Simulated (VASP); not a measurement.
# YRh (Pm-3m) in VASP: further runs

YRh is run at these levels: PBEsol; tasks: single point, relaxation of cell and atoms.

Program: VASP 6.6.1. These are calculated values, not measurements. Logs are shortened: lines on timing, memory, paths and dates and some standing lists are left out, and cuts for length are marked.

## (1) The cell of the first run

The structure is cubic, space group Pm-3m (No. 221). The conventional cell has a = 3.374 Å, b = 3.374 Å, c = 3.374 Å, α = 90.00°, β = 90.00°, γ = 90.00°. Y (site symmetry m-3m) has 8 Rh at 2.92 Å and 6 Y at 3.37 Å within 3.8 Å. Rh (site symmetry m-3m) has 8 Y at 2.92 Å and 6 Rh at 3.37 Å within 3.8 Å.

## (2) Single point, PBEsol

Input file INCAR:

```
SYSTEM = YRh
ALGO     = Normal         ! electronic algorithm
EDIFF    = 1E-6           ! SCF threshold, eV
ENCUT    = 520            ! plane-wave cutoff, eV
GGA      = PS             ! functional
ISIF     = 2              ! what is computed and relaxed
ISMEAR   = -1             ! smearing method
LASPH    = .True.         ! aspherical terms in the spheres
LCHARG   = .False.        ! write CHGCAR
LREAL    = .False.        ! projectors in reciprocal space
LWAVE    = .False.        ! write WAVECAR
NBANDS   = 20             ! bands
NELM     = 60             ! most SCF steps
PREC     = Accurate       ! precision mode
SIGMA    = 0.08           ! smearing width, eV
```

Input file KPOINTS:

```
k-points
0
Gamma
  14 14 14
  0 0 0
```

Input file POSCAR:

```
YRh
1.0
    3.3744409792      0.0000000000      0.0000000000
    0.0000000000      3.3744409792      0.0000000000
    0.0000000000      0.0000000000      3.3744409792
Y Rh
1 1
Direct
    0.5000000000      0.5000000000      0.5000000000
    0.0000000000      0.0000000000      0.0000000000
```

Potentials or basis: VASP PAW PBE potentials, release 64 (Y_sv, Rh_pv).

Command:

```sh
$ cat potpaw_PBE.64/Y_sv/POTCAR potpaw_PBE.64/Rh_pv/POTCAR > POTCAR
$ mpirun -np 1 vasp_std > vasp.out
```

OUTCAR:

```text
SYSTEM = YRh
   EDIFF = 1E-6
   ENCUT = 520
   GGA = PS
   ISIF = 2
   ISMEAR = -1
   LASPH = .True.
   LREAL = .False.
   NELM = 60
   PREC = Accurate

 ion  position               nearest neighbor table
   1  0.500  0.500  0.500-   2 2.92   2 2.92   2 2.92   2 2.92   2 2.92   2 2.92   2 2.92   2 2.92

   2  0.000  0.000  0.000-   1 2.92   1 2.92   1 2.92   1 2.92   1 2.92   1 2.92   1 2.92   1 2.92

  LATTYP: Found a simple cubic cell.
 ALAT       =     3.3744409792

  Lattice vectors:

 A1 = (   3.3744409792,   0.0000000000,   0.0000000000)
 A2 = (   0.0000000000,   3.3744409792,   0.0000000000)
 A3 = (   0.0000000000,   0.0000000000,   3.3744409792)

Analysis of symmetry for initial positions (statically):
=====================================================================
 Subroutine PRICEL returns:
 Original cell was already a primitive cell.

 Routine SETGRP: Setting up the symmetry group for a
 simple cubic supercell.

 Subroutine GETGRP returns: Found 48 space group operations
 (whereof 48 operations were pure point group operations)
 out of a pool of 48 trial point group operations.

The static configuration has the point symmetry O_h .

Analysis of symmetry for dynamics (positions and initial velocities):
=====================================================================
 Subroutine PRICEL returns:
 Original cell was already a primitive cell.

 Routine SETGRP: Setting up the symmetry group for a
 simple cubic supercell.

 Subroutine GETGRP returns: Found 48 space group operations
 (whereof 48 operations were pure point group operations)
 out of a pool of 48 trial point group operations.

The dynamic configuration has the point symmetry O_h .

 Subroutine INISYM returns: Found 48 space group operations
 (whereof 48 operations are pure point group operations),
 and found     1 'primitive' translations

----------------------------------------------------------------------------------------

                                     Primitive cell

  volume of cell :      38.4243

  direct lattice vectors                    reciprocal lattice vectors
     3.374440979  0.000000000  0.000000000     0.296345382  0.000000000  0.000000000
     0.000000000  3.374440979  0.000000000     0.000000000  0.296345382  0.000000000
     0.000000000  0.000000000  3.374440979     0.000000000  0.000000000  0.296345382

  length of vectors
     3.374440979  3.374440979  3.374440979     0.296345382  0.296345382  0.296345382

  position of ions in fractional coordinates (direct lattice)
     0.500000000  0.500000000  0.500000000
     0.000000000  0.000000000  0.000000000

  ion indices of the primitive-cell ions
   primitive index   ion index
                 1           1
                 2           2

----------------------------------------------------------------------------------------

 KPOINTS: k-points

Automatic generation of k-mesh.
 Grid dimensions read from file:
 generate k-points for:   14   14   14

 Generating k-lattice:

  Cartesian coordinates                     Fractional coordinates (reciprocal lattice)
     0.021167527  0.000000000  0.000000000     0.071428571  0.000000000  0.000000000
     0.000000000  0.021167527  0.000000000     0.000000000  0.071428571  0.000000000
     0.000000000  0.000000000  0.021167527     0.000000000  0.000000000  0.071428571

  Length of vectors
     0.021167527  0.021167527  0.021167527

  Shift w.r.t. Gamma in fractional coordinates (k-lattice)
     0.000000000  0.000000000  0.000000000

 Subroutine IBZKPT returns following result:
 ===========================================

 Found    120 irreducible k-points:

 Following reciprocal coordinates:
            Coordinates               Weight
  0.000000  0.000000  0.000000      1.000000
  0.071429  0.000000  0.000000      6.000000
  0.142857  0.000000  0.000000      6.000000
  0.214286  0.000000  0.000000      6.000000
  0.285714  0.000000  0.000000      6.000000
  0.357143  0.000000  0.000000      6.000000
[... 16 lines left out ...]
  0.285714  0.214286  0.000000     24.000000
  0.357143  0.214286  0.000000     24.000000
 [... further k-points ...]
   k-points           NKPTS =    120   k-points in BZ     NKDIM =    120   number of bands    NBANDS=     20
   number of dos      NEDOS =    301   number of ions     NIONS =      2
   total plane-waves  NPLWV =  21952
   dimension x,y,z NGX =    28 NGY =   28 NGZ =   28
   dimension x,y,z NGXF=    56 NGYF=   56 NGZF=   56
   ions per type =               1   1
   NGX,Y,Z   is equivalent  to a cutoff of  13.79, 13.79, 13.79 a.u.
   NGXF,Y,Z  is equivalent  to a cutoff of  27.59, 27.59, 27.59 a.u.
 SYSTEM =  YRh
   PREC   = accura    normal or accurate (medium, high low for compatibility)
   ISTART =      0    job   : 0-new  1-cont  2-samecut
   ICHARG =      2    charge: 1-file 2-atom 10-const
   ISPIN  =      1    spin polarized calculation?
   LNONCOLLINEAR =      F non collinear calculations
   LSORBIT =      F    spin-orbit coupling
   LASPH  =      T    aspherical Exc in radial PAW
   ENCUT  =  520.0 eV  38.22 Ry    6.18 a.u.   6.27  6.27  6.27*2*pi/ulx,y,z
   NELM   =     60;   NELMIN=  2; NELMDL= -5     # of ELM steps
   EDIFF  = 0.1E-05   stopping-criterion for ELM
   LREAL  =      F    real-space projection
   EDIFFG = 0.1E-04   stopping-criterion for IOM
   NSW    =      0    number of steps for IOM
   IBRION =     -1    ionic relax: 0-MD 1-quasi-New 2-CG
   NFREE  =      0    steps in history (QN), initial steepest desc. (CG)
   ISIF   =      2    stress and relaxation
   ISYM   =      2    0-nonsym 1-usesym 2-fastsym
   POTIM  = 0.5000    time-step for ionic-motion
   TEBEG  =    0.0;   TEEND  =   0.0 temperature during run
   PSTRESS=    0.0 pullay stress
   NELECT =      26.0000    total number of electrons
   NUPDOWN=      -1.0000    fix difference up-down
   EMIN   =  10.00;   EMAX   =-10.00  energy-range for DOS
   EFERMI =   0.00;   METHOD = LEGACY
   ISMEAR =    -1;   SIGMA  =   0.08  broadening in eV -4-tet -1-fermi 0-gaus
   EFERMI_NEDOS =   21; number of points for ismear=-14 and -15
   IALGO  =     38    algorithm
   IMIX   =      4    mixing-type and parameters
     AMIX     =   0.40;   BMIX     =  1.00
     AMIX_MAG =   1.60;   BMIX_MAG =  1.00
  volume/ion in A,a.u.               =      19.21       129.65
  Fermi-wavevector in a.u.,A,eV,Ry     =   1.437245  2.715999 28.105186  2.065673
  Thomas-Fermi vector in A             =   2.556344
   LORBIT       =      0    0 simple, 1 ext, 2 COOP (PROOUT), +10 PAW based schemes
   GGA     = PS    functional components
   LHFCALC =     F    Hartree Fock is set to
   AEXX    =    0.0000 exact exchange contribution
   IVDW    =     0    specifies the selected vdW correction
   LEPSILON=     F    determine dielectric tensor
   LRPA    =     F    only Hartree local field effects (RPA)
 non-spin polarized calculation
  energy-cutoff  :      520.00
  volume of cell :       38.42
 maximum number of plane-waves:      1064
 NGX is ok and might be reduce to    28
   NGX = 13   NGY = 13   NGZ = 13

 number of electron      26.0000005 magnetization

 Free energy of the ion-electron system (eV)
  ---------------------------------------------------
  ext. energy  EPLUGINS =         0.00000000
  ---------------------------------------------------
  free energy    TOTEN  =       -16.58071432 eV

  energy without entropy =      -16.55752109  energy(sigma->0) =      -16.56911770

 E-fermi :   6.8549     XC(G=0): -11.9936

 val. band max:        6.8366294150   @ k =   0.5000   0.3571   0.2143
 cond. band min:       6.8677159490   @ k =   0.5000   0.5000   0.3571
 fundamental gap:      0.0310865340
 Fermi energy:         6.8548645949

 k-point     1 :       0.0000    0.0000    0.0000
  band No.  band energies     occupation
      1     -39.0745      2.00000
      2     -39.0745      2.00000
      3     -39.0745      2.00000
      4     -35.1152      2.00000
      5     -14.9327      2.00000
      6     -14.9327      2.00000
[... 12 lines left out ...]
     19      14.9933      0.00000
     20      14.9933      0.00000

 k-point     2 :       0.0714    0.0000    0.0000
  band No.  band energies     occupation
      1     -39.0767      2.00000
      2     -39.0743      2.00000
      3     -39.0743      2.00000
      4     -35.1120      2.00000
      5     -14.9655      2.00000
      6     -14.9311      2.00000
[... 12 lines left out ...]
     19      14.7071      0.00000
     20      15.5642      0.00000

 k-point     3 :       0.1429    0.0000    0.0000
  band No.  band energies     occupation
      1     -39.0827      2.00000
      2     -39.0739      2.00000
      3     -39.0739      2.00000
      4     -35.1030      2.00000
      5     -15.0559      2.00000
      6     -14.9266      2.00000
[... 12 lines left out ...]
     19      14.0445      0.00000
     20      16.6599      0.00000

 k-point     4 :       0.2143    0.0000    0.0000
  band No.  band energies     occupation
      1     -39.0914      2.00000
      2     -39.0732      2.00000
      3     -39.0732      2.00000
      4     -35.0901      2.00000
      5     -15.1837      2.00000
      6     -14.9201      2.00000
[... 12 lines left out ...]
     19      13.3980      0.00000
     20      17.8911      0.00000

 k-point     5 :       0.2857    0.0000    0.0000
  band No.  band energies     occupation
      1     -39.1011      2.00000
      2     -39.0724      2.00000
      3     -39.0724      2.00000
      4     -35.0757      2.00000
      5     -15.3217      2.00000
      6     -14.9128      2.00000
[... 12 lines left out ...]
     19      13.1364      0.00000
     20      19.1697      0.00000
[... 353 lines left out ...]
      6     -15.0035      2.00000
[... 12 lines left out ...]
     19      14.0863      0.00000
     20      19.5180      0.00000

 k-point    22 :       0.2143    0.2143    0.0000
  band No.  band energies     occupation
      1     -39.0909      2.00000
      2     -39.0868      2.00000
      3     -39.0720      2.00000
      4     -35.0698      2.00000
      5     -15.1785      2.00000
      6     -15.1328      2.00000
[... 12 lines left out ...]
     19      14.4266      0.00000
     20      16.7241      0.00000

 k-point    23 :       0.2857    0.2143    0.0000
  band No.  band energies     occupation
      1     -39.0982      2.00000
      2     -39.0870      2.00000
      3     -39.0712      2.00000
      4     -35.0582      2.00000
      5     -15.2890      2.00000
      6     -15.1362      2.00000
[... 12 lines left out ...]
     19      14.0843      0.00000
     20      17.1862      0.00000

 k-point    24 :       0.3571    0.2143    0.0000
  band No.  band energies     occupation
      1     -39.1059      2.00000
      2     -39.0859      2.00000
      3     -39.0706      2.00000
      4     -35.0476      2.00000
      5     -15.4012      2.00000
      6     -15.1239      2.00000
[... 12 lines left out ...]
     19      13.8689      0.00000
     20      17.7752      0.00000

 [... further k-points ...]

------------------------ aborting loop because EDIFF is reached ----------------------------------------

  FORCE on cell =-STRESS in cart. coord.  units (eV):
  Direction    XX          YY          ZZ          XY          YZ          ZX
  --------------------------------------------------------------------------------------
  -------------------------------------------------------------------------------------
  Total        0.1959943      0.1959943      0.1959943      0.0000000      0.0000000      0.0000000
  in kB        8.1723794      8.1723794      8.1723794      0.0000000      0.0000000      0.0000000
  external PRESSURE =       8.1723794 kB  Pullay stress =       0.0000000 kB

 VOLUME and BASIS-vectors are now :
 -----------------------------------------------------------------------------
  energy-cutoff  :      520.00
  volume of cell :       38.42
      direct lattice vectors                 reciprocal lattice vectors
     3.374440979  0.000000000  0.000000000     0.296345382  0.000000000  0.000000000
     0.000000000  3.374440979  0.000000000     0.000000000  0.296345382  0.000000000
     0.000000000  0.000000000  3.374440979     0.000000000  0.000000000  0.296345382

 POSITION                                       TOTAL-FORCE (eV/Angst)
 -----------------------------------------------------------------------------------
      1.68722      1.68722      1.68722         0.000000      0.000000      0.000000
      0.00000      0.00000      0.00000         0.000000      0.000000      0.000000
 -----------------------------------------------------------------------------------
    total drift:                               -0.000000      0.000000      0.000000

  FREE ENERGIE OF THE ION-ELECTRON SYSTEM (eV)
  ---------------------------------------------------
  free  energy   TOTEN  =       -16.5807143153 eV

  energy  without entropy=      -16.5575210894  energy(sigma->0) =      -16.56911770
```

Run time: 73 s. Hardware: 1 thread of Intel Xeon Platinum 8259CL at 2.50GHz (Skylake/Cascade Lake), shared host; peak memory 0.25 GiB.

Results:

| Item | Value |
| --- | --- |
| Free energy | -16.5807 eV |
| Pressure | 0.8 GPa |
| Band gap on the k mesh | zero (band 13 reaches 7.12 eV, above the bottom of band 14 at 6.22 eV) |

Levels at points of the mesh, in eV from the Fermi level:
| k point | band 9 | band 10 | band 11 | band 12 | band 13 | band 14 | band 15 | band 16 | band 17 | band 18 |
| --- | --- | --- | --- | --- | --- | --- | --- | --- | --- | --- |
| (0.00, 0.00, 0.00) | -4.06 | -4.06 | -1.71 | -1.71 | -1.71 | 2.28 | 2.28 | 6.12 | 6.12 | 6.12 |
| (0.50, 0.00, 0.00) | -3.01 | -2.52 | -1.85 | -1.85 | -1.36 | 0.34 | 0.49 | 2.37 | 2.37 | 5.21 |
| (0.50, 0.50, 0.00) | -3.89 | -2.72 | -2.72 | -0.68 | 0.26 | 1.91 | 1.91 | 2.99 | 5.57 | 5.57 |
| (0.50, 0.50, 0.50) | -2.46 | -2.46 | -1.07 | -1.07 | -1.07 | -0.64 | -0.64 | 5.11 | 7.09 | 7.09 |

Caveat: the PAW data sets were made with another functional, which shifts forces and pressure a little.

## (3) Single point, PBEsol

This run uses another cell than the first one, of 19.36 Å³/atom, 1.008 times its volume.

Input file INCAR:

```
  PREC = Accurate
  ENCUT = 520
  EDIFF = 1E-7
  ISMEAR = -1
  SIGMA = 0.08
  LREAL = F
  LASPH = T
  NELM = 60
  ALGO = Normal
  ISIF = 2
  LWAVE = F
  LCHARG = T
  GGA = PS
  LELF = T
  LVHAR = T
  NBANDS = 20
```

Input file KPOINTS:

```
regular mesh
0
Gamma
  14 14 14
```

Input file POSCAR:

```
YRh
1.0
    3.3833165808      0.0000000000      0.0000000000
    0.0000000000      3.3833165808      0.0000000000
    0.0000000000      0.0000000000      3.3833165808
Y Rh
1 1
Direct
    0.5000000000      0.5000000000      0.5000000000
    0.0000000000      0.0000000000      0.0000000000
```

Potentials or basis: VASP PAW PBE potentials, release 64 (Y_sv, Rh_pv).

Command:

```sh
$ cat potpaw_PBE.64/Y_sv/POTCAR potpaw_PBE.64/Rh_pv/POTCAR > POTCAR
$ mpirun -np 1 vasp_std > vasp.out
```

Wall time 93 s (1 thread of Intel Xeon Platinum 8259CL at 2.50GHz (Skylake/Cascade Lake), shared host); peak memory 0.25 GiB.

The run converged. Its results:

```
Free energy            : -16.5815 eV
Pressure               : -0.1 GPa
Band gap on the k mesh : zero (band 13 reaches 7.04 eV, above the bottom of band 14 at 6.14 eV)
```

Levels at points of the mesh, in eV from the Fermi level:
```
           k point  band 11  band 12  band 13  band 14  band 15  band 16
(0.00, 0.00, 0.00)    -1.69    -1.69    -1.69     2.27     2.27     6.08
(0.50, 0.00, 0.00)    -1.83    -1.83    -1.34     0.36     0.48     2.37
(0.50, 0.50, 0.00)    -2.69    -0.67     0.26     1.88     1.88     2.97
(0.50, 0.50, 0.50)    -1.05    -1.05    -1.05    -0.63    -0.63     5.07
```

Caveat: the PAW data sets were made with another functional, which shifts forces and pressure a little.

[end of part 1 of 2]
